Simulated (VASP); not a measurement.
# Cs2TlSbF6 (Fm-3m) in VASP: single point with PBEsol

Aim: the single point of Cs2TlSbF6 with PBEsol.

Everything below comes from runs of VASP 6.6.1. Logs are shortened: lines on timing, memory, paths and dates and some standing lists are left out, and cuts for length are marked.

**1. The cell of the first run**

Symmetry: Fm-3m, No. 225, cubic system. Conventional cell: a = 9.837 Å, b = 9.837 Å, c = 9.837 Å, α = 90.00°, β = 90.00°, γ = 90.00°. Within 4.6 Å of Cs (site symmetry -43m) lie 12 F at 3.49 Å and 4 Tl at 4.26 Å and 4 Sb at 4.26 Å. Within 3.6 Å of Tl (site symmetry m-3m) lie 6 F at 2.71 Å. Within 2.9 Å of Sb (site symmetry m-3m) lie 6 F at 2.21 Å. Within 2.9 Å of F (site symmetry 4mm) lie 1 Sb at 2.21 Å and 1 Tl at 2.71 Å.

**2. Single point, PBEsol**

Contents of INCAR:

```
SYSTEM = Cs2TlSbF6
PREC = Accurate
ENCUT = 520
EDIFF = 1E-6
ISMEAR = 0
SIGMA = 0.01
LREAL = .False.
LASPH = .True.
NELM = 60
ALGO = Normal
ISIF = 2
LWAVE = .False.
LCHARG = .False.
GGA = PS
NBANDS = 50
```

Contents of KPOINTS:

```
regular mesh
0
Gamma
  3 3 3
  0 0 0
```

Contents of POSCAR:

```
Cs2TlSbF6
1.0
    0.0000000000      4.9183750000      4.9183750000
    4.9183750000      0.0000000000      4.9183750000
    4.9183750000      4.9183750000      0.0000000000
Cs Tl Sb F
2 1 1 6
Direct
    0.7500000000      0.7500000000      0.7500000000
    0.2500000000      0.2500000000      0.2500000000
    0.5000000000      0.5000000000      0.5000000000
    0.0000000000      0.0000000000      0.0000000000
    0.7752910000      0.2247090000      0.2247090000
    0.2247090000      0.2247090000      0.7752910000
    0.2247090000      0.7752910000      0.7752910000
    0.2247090000      0.7752910000      0.2247090000
    0.7752910000      0.2247090000      0.7752910000
    0.7752910000      0.7752910000      0.2247090000
```

Potentials or basis: VASP PAW PBE potentials, release 64 (Cs_sv, Tl_d, Sb, F).

Launch:

```bash
$ cat potpaw_PBE.64/Cs_sv/POTCAR potpaw_PBE.64/Tl_d/POTCAR potpaw_PBE.64/Sb/POTCAR potpaw_PBE.64/F/POTCAR > POTCAR
$ mpirun -np 1 vasp_std > vasp.out
```

OUTCAR:

```text
SYSTEM = Cs2TlSbF6
   PREC = Accurate
   ENCUT = 520
   EDIFF = 1E-6
   ISMEAR = 0
   LREAL = .False.
   LASPH = .True.
   NELM = 60
   ISIF = 2
   GGA = PS

 ion  position               nearest neighbor table
   1  0.750  0.750  0.750-
   2  0.250  0.250  0.250-
   3  0.500  0.500  0.500-   5 2.71   6 2.71   7 2.71   8 2.71   9 2.71  10 2.71
   4  0.000  0.000  0.000-   5 2.21   6 2.21   7 2.21   8 2.21   9 2.21  10 2.21
   5  0.775  0.225  0.225-   4 2.21   3 2.71
   6  0.225  0.225  0.775-   4 2.21   3 2.71
   7  0.225  0.775  0.775-   4 2.21   3 2.71
   8  0.225  0.775  0.225-   4 2.21   3 2.71
   9  0.775  0.225  0.775-   4 2.21   3 2.71
  10  0.775  0.775  0.225-   4 2.21   3 2.71

  LATTYP: Found a face centered cubic cell.
 ALAT       =     9.8367500000

  Lattice vectors:

 A1 = (   0.0000000000,   4.9183750000,   4.9183750000)
 A2 = (   4.9183750000,   0.0000000000,   4.9183750000)
 A3 = (   4.9183750000,   4.9183750000,   0.0000000000)

Analysis of symmetry for initial positions (statically):
=====================================================================
 Subroutine PRICEL returns:
 Original cell was already a primitive cell.

 Routine SETGRP: Setting up the symmetry group for a
 face centered cubic supercell.

 Subroutine GETGRP returns: Found 48 space group operations
 (whereof 48 operations were pure point group operations)
 out of a pool of 48 trial point group operations.

The static configuration has the point symmetry O_h .

Analysis of symmetry for dynamics (positions and initial velocities):
=====================================================================
 Subroutine PRICEL returns:
 Original cell was already a primitive cell.

 Routine SETGRP: Setting up the symmetry group for a
 face centered cubic supercell.

 Subroutine GETGRP returns: Found 48 space group operations
 (whereof 48 operations were pure point group operations)
 out of a pool of 48 trial point group operations.

The dynamic configuration has the point symmetry O_h .

 Subroutine INISYM returns: Found 48 space group operations
 (whereof 48 operations are pure point group operations),
 and found     1 'primitive' translations

----------------------------------------------------------------------------------------

                                     Primitive cell

  volume of cell :     237.9550

  direct lattice vectors                    reciprocal lattice vectors
     0.000000000  4.918375000  4.918375000    -0.101659593  0.101659593  0.101659593
     4.918375000  0.000000000  4.918375000     0.101659593 -0.101659593  0.101659593
     4.918375000  4.918375000  0.000000000     0.101659593  0.101659593 -0.101659593

  length of vectors
     6.955632630  6.955632630  6.955632630     0.176079580  0.176079580  0.176079580

  position of ions in fractional coordinates (direct lattice)
     0.750000000  0.750000000  0.750000000
     0.250000000  0.250000000  0.250000000
     0.500000000  0.500000000  0.500000000
     0.000000000  0.000000000  0.000000000
     0.775291000  0.224709000  0.224709000
     0.224709000  0.224709000  0.775291000
     0.224709000  0.775291000  0.775291000
     0.224709000  0.775291000  0.224709000
     0.775291000  0.224709000  0.775291000
     0.775291000  0.775291000  0.224709000

  ion indices of the primitive-cell ions
   primitive index   ion index
                 1           1
                 2           2
                 3           3
                 4           4
                 5           5
                 6           6
                 7           7
                 8           8
                 9           9
                10          10

----------------------------------------------------------------------------------------

 KPOINTS: regular mesh

Automatic generation of k-mesh.
 Grid dimensions read from file:
 generate k-points for:    3    3    3

 Generating k-lattice:

  Cartesian coordinates                     Fractional coordinates (reciprocal lattice)
    -0.033886531  0.033886531  0.033886531     0.333333333  0.000000000  0.000000000
     0.033886531 -0.033886531  0.033886531     0.000000000  0.333333333  0.000000000
     0.033886531  0.033886531 -0.033886531     0.000000000  0.000000000  0.333333333

  Length of vectors
     0.058693193  0.058693193  0.058693193

  Shift w.r.t. Gamma in fractional coordinates (k-lattice)
     0.000000000  0.000000000  0.000000000

 Subroutine IBZKPT returns following result:
 ===========================================

 Found      4 irreducible k-points:

 Following reciprocal coordinates:
            Coordinates               Weight
  0.000000  0.000000  0.000000      1.000000
  0.333333  0.000000  0.000000      8.000000
  0.333333  0.333333  0.000000      6.000000
 -0.333333  0.333333  0.000000     12.000000
   k-points           NKPTS =      4   k-points in BZ     NKDIM =      4   number of bands    NBANDS=     50
   number of dos      NEDOS =    301   number of ions     NIONS =     10
   total plane-waves  NPLWV = 157464
   dimension x,y,z NGX =    54 NGY =   54 NGZ =   54
   dimension x,y,z NGXF=   108 NGYF=  108 NGZF=  108
   ions per type =               2   1   1   6
   NGX,Y,Z   is equivalent  to a cutoff of  12.91, 12.91, 12.91 a.u.
   NGXF,Y,Z  is equivalent  to a cutoff of  25.81, 25.81, 25.81 a.u.
 SYSTEM =  Cs2TlSbF6
   PREC   = accura    normal or accurate (medium, high low for compatibility)
   ISTART =      0    job   : 0-new  1-cont  2-samecut
   ICHARG =      2    charge: 1-file 2-atom 10-const
   ISPIN  =      1    spin polarized calculation?
   LNONCOLLINEAR =      F non collinear calculations
   LSORBIT =      F    spin-orbit coupling
   LASPH  =      T    aspherical Exc in radial PAW
   ENCUT  =  520.0 eV  38.22 Ry    6.18 a.u.  12.93 12.93 12.93*2*pi/ulx,y,z
   NELM   =     60;   NELMIN=  2; NELMDL= -5     # of ELM steps
   EDIFF  = 0.1E-05   stopping-criterion for ELM
   LREAL  =      F    real-space projection
   EDIFFG = 0.1E-04   stopping-criterion for IOM
   NSW    =      0    number of steps for IOM
   IBRION =     -1    ionic relax: 0-MD 1-quasi-New 2-CG
   NFREE  =      0    steps in history (QN), initial steepest desc. (CG)
   ISIF   =      2    stress and relaxation
   ISYM   =      2    0-nonsym 1-usesym 2-fastsym
   POTIM  = 0.5000    time-step for ionic-motion
   TEBEG  =    0.0;   TEEND  =   0.0 temperature during run
   PSTRESS=    0.0 pullay stress
   NELECT =      78.0000    total number of electrons
   NUPDOWN=      -1.0000    fix difference up-down
   EMIN   =  10.00;   EMAX   =-10.00  energy-range for DOS
   EFERMI =   0.00;   METHOD = LEGACY
   ISMEAR =     0;   SIGMA  =   0.01  broadening in eV -4-tet -1-fermi 0-gaus
   EFERMI_NEDOS =   21; number of points for ismear=-14 and -15
   IALGO  =     38    algorithm
   IMIX   =      4    mixing-type and parameters
     AMIX     =   0.40;   BMIX     =  1.00
     AMIX_MAG =   1.60;   BMIX_MAG =  1.00
  volume/ion in A,a.u.               =      23.80       160.58
  Fermi-wavevector in a.u.,A,eV,Ry     =   1.128777  2.133079 17.335686  1.274137
  Thomas-Fermi vector in A             =   2.265468
   LORBIT       =      0    0 simple, 1 ext, 2 COOP (PROOUT), +10 PAW based schemes
   GGA     = PS    functional components
   LHFCALC =     F    Hartree Fock is set to
   AEXX    =    0.0000 exact exchange contribution
   IVDW    =     0    specifies the selected vdW correction
   LEPSILON=     F    determine dielectric tensor
   LRPA    =     F    only Hartree local field effects (RPA)
 non-spin polarized calculation
 Gauss-broadening in eV      SIGMA  =   0.01
  energy-cutoff  :      520.00
  volume of cell :      237.96
 maximum number of plane-waves:      6405
 NGX is ok and might be reduce to    54
   NGX = 25   NGY = 25   NGZ = 25

 number of electron      77.9999993 magnetization

 Free energy of the ion-electron system (eV)
  ---------------------------------------------------
  ext. energy  EPLUGINS =         0.00000000
  ---------------------------------------------------
  free energy    TOTEN  =       -44.71310686 eV

  energy without entropy =      -44.71310686  energy(sigma->0) =      -44.71310686

 E-fermi :   1.7146     XC(G=0):  -8.4324

 val. band max:        1.6588090367   @ k =   0.0000   0.0000   0.0000
 cond. band min:       4.0702324593   @ k =   0.0000   0.0000   0.0000
 fundamental gap:      2.4114234226
 Fermi energy:         1.7146274562

 k-point     1 :       0.0000    0.0000    0.0000
  band No.  band energies     occupation
      1     -21.1811      2.00000
      2     -20.8933      2.00000
      3     -20.8933      2.00000
      4     -20.8933      2.00000
      5     -20.7589      2.00000
      6     -20.7589      2.00000
[... 42 lines left out ...]
     49       8.1648      0.00000
     50       8.1648      0.00000

 k-point     2 :       0.3333    0.0000    0.0000
  band No.  band energies     occupation
      1     -21.1558      2.00000
      2     -20.9141      2.00000
      3     -20.8914      2.00000
      4     -20.8914      2.00000
      5     -20.7614      2.00000
      6     -20.7614      2.00000
[... 42 lines left out ...]
     49       8.0288      0.00000
     50       8.1784      0.00000

 k-point     3 :       0.3333    0.3333    0.0000
  band No.  band energies     occupation
      1     -21.1498      2.00000
      2     -20.9044      2.00000
      3     -20.8944      2.00000
      4     -20.8944      2.00000
      5     -20.7722      2.00000
      6     -20.7583      2.00000
[... 42 lines left out ...]
     49       7.8706      0.00000
     50       8.2920      0.00000

 k-point     4 :      -0.3333    0.3333    0.0000
  band No.  band energies     occupation
      1     -21.1404      2.00000
      2     -20.9085      2.00000
      3     -20.9000      2.00000
      4     -20.8918      2.00000
      5     -20.7708      2.00000
      6     -20.7611      2.00000
[... 42 lines left out ...]
     49       7.7666      0.00000
     50       8.0748      0.00000

------------------------ aborting loop because EDIFF is reached ----------------------------------------

  FORCE on cell =-STRESS in cart. coord.  units (eV):
  Direction    XX          YY          ZZ          XY          YZ          ZX
  --------------------------------------------------------------------------------------
  -------------------------------------------------------------------------------------
  Total       -3.1154778     -3.1154778     -3.1154778     -0.0000000     -0.0000000      0.0000000
  in kB      -20.9768531    -20.9768531    -20.9768531     -0.0000000     -0.0000000      0.0000000
  external PRESSURE =     -20.9768531 kB  Pullay stress =       0.0000000 kB

 VOLUME and BASIS-vectors are now :
 -----------------------------------------------------------------------------
  energy-cutoff  :      520.00
  volume of cell :      237.96
      direct lattice vectors                 reciprocal lattice vectors
     0.000000000  4.918375000  4.918375000    -0.101659593  0.101659593  0.101659593
     4.918375000  0.000000000  4.918375000     0.101659593 -0.101659593  0.101659593
     4.918375000  4.918375000  0.000000000     0.101659593  0.101659593 -0.101659593

 POSITION                                       TOTAL-FORCE (eV/Angst)
 -----------------------------------------------------------------------------------
      7.37756      7.37756      7.37756         0.000000     -0.000000     -0.000000
      2.45919      2.45919      2.45919         0.000000     -0.000000      0.000000
      4.91838      4.91838      4.91838         0.000000     -0.000000     -0.000000
      0.00000      0.00000      0.00000         0.000000     -0.000000      0.000000
      2.21041      4.91838      4.91838        -0.118276     -0.000000      0.000000
      4.91838      4.91838      2.21041         0.000000     -0.000000     -0.118276
      7.62634      4.91838      4.91838         0.118276     -0.000000      0.000000
      4.91838      2.21041      4.91838         0.000000     -0.118276      0.000000
      4.91838      7.62634      4.91838         0.000000      0.118276      0.000000
      4.91838      4.91838      7.62634         0.000000     -0.000000      0.118276
 -----------------------------------------------------------------------------------
    total drift:                                0.000000      0.000000      0.000000

  FREE ENERGIE OF THE ION-ELECTRON SYSTEM (eV)
  ---------------------------------------------------
  free  energy   TOTEN  =       -44.7131068629 eV

  energy  without entropy=      -44.7131068629  energy(sigma->0) =      -44.71310686
```

It took 96 s on 1 thread of AMD EPYC 7R43 (Zen 3), shared host; peak memory 0.38 GiB.

Results:

```
Free energy            : -44.7131 eV
Pressure               : -2.1 GPa
Largest force          : 0.118 eV/Å
Band gap on the k mesh : 2.41 eV
```

Forces on the atoms (eV/Å):
```
Cs   0.000  0.000  0.000
Cs   0.000  0.000  0.000
Tl   0.000  0.000  0.000
Sb   0.000  0.000  0.000
F   -0.118  0.000  0.000
F    0.000  0.000 -0.118
F    0.118  0.000  0.000
F    0.000 -0.118  0.000
F    0.000  0.118  0.000
F    0.000  0.000  0.118
```

Caveat: the PAW data sets were made with another functional, which shifts forces and pressure a little; spin-orbit coupling is left out, which moves the levels of the heavy elements; an odd mesh through Γ misses points on the zone boundary, where band edges can lie.
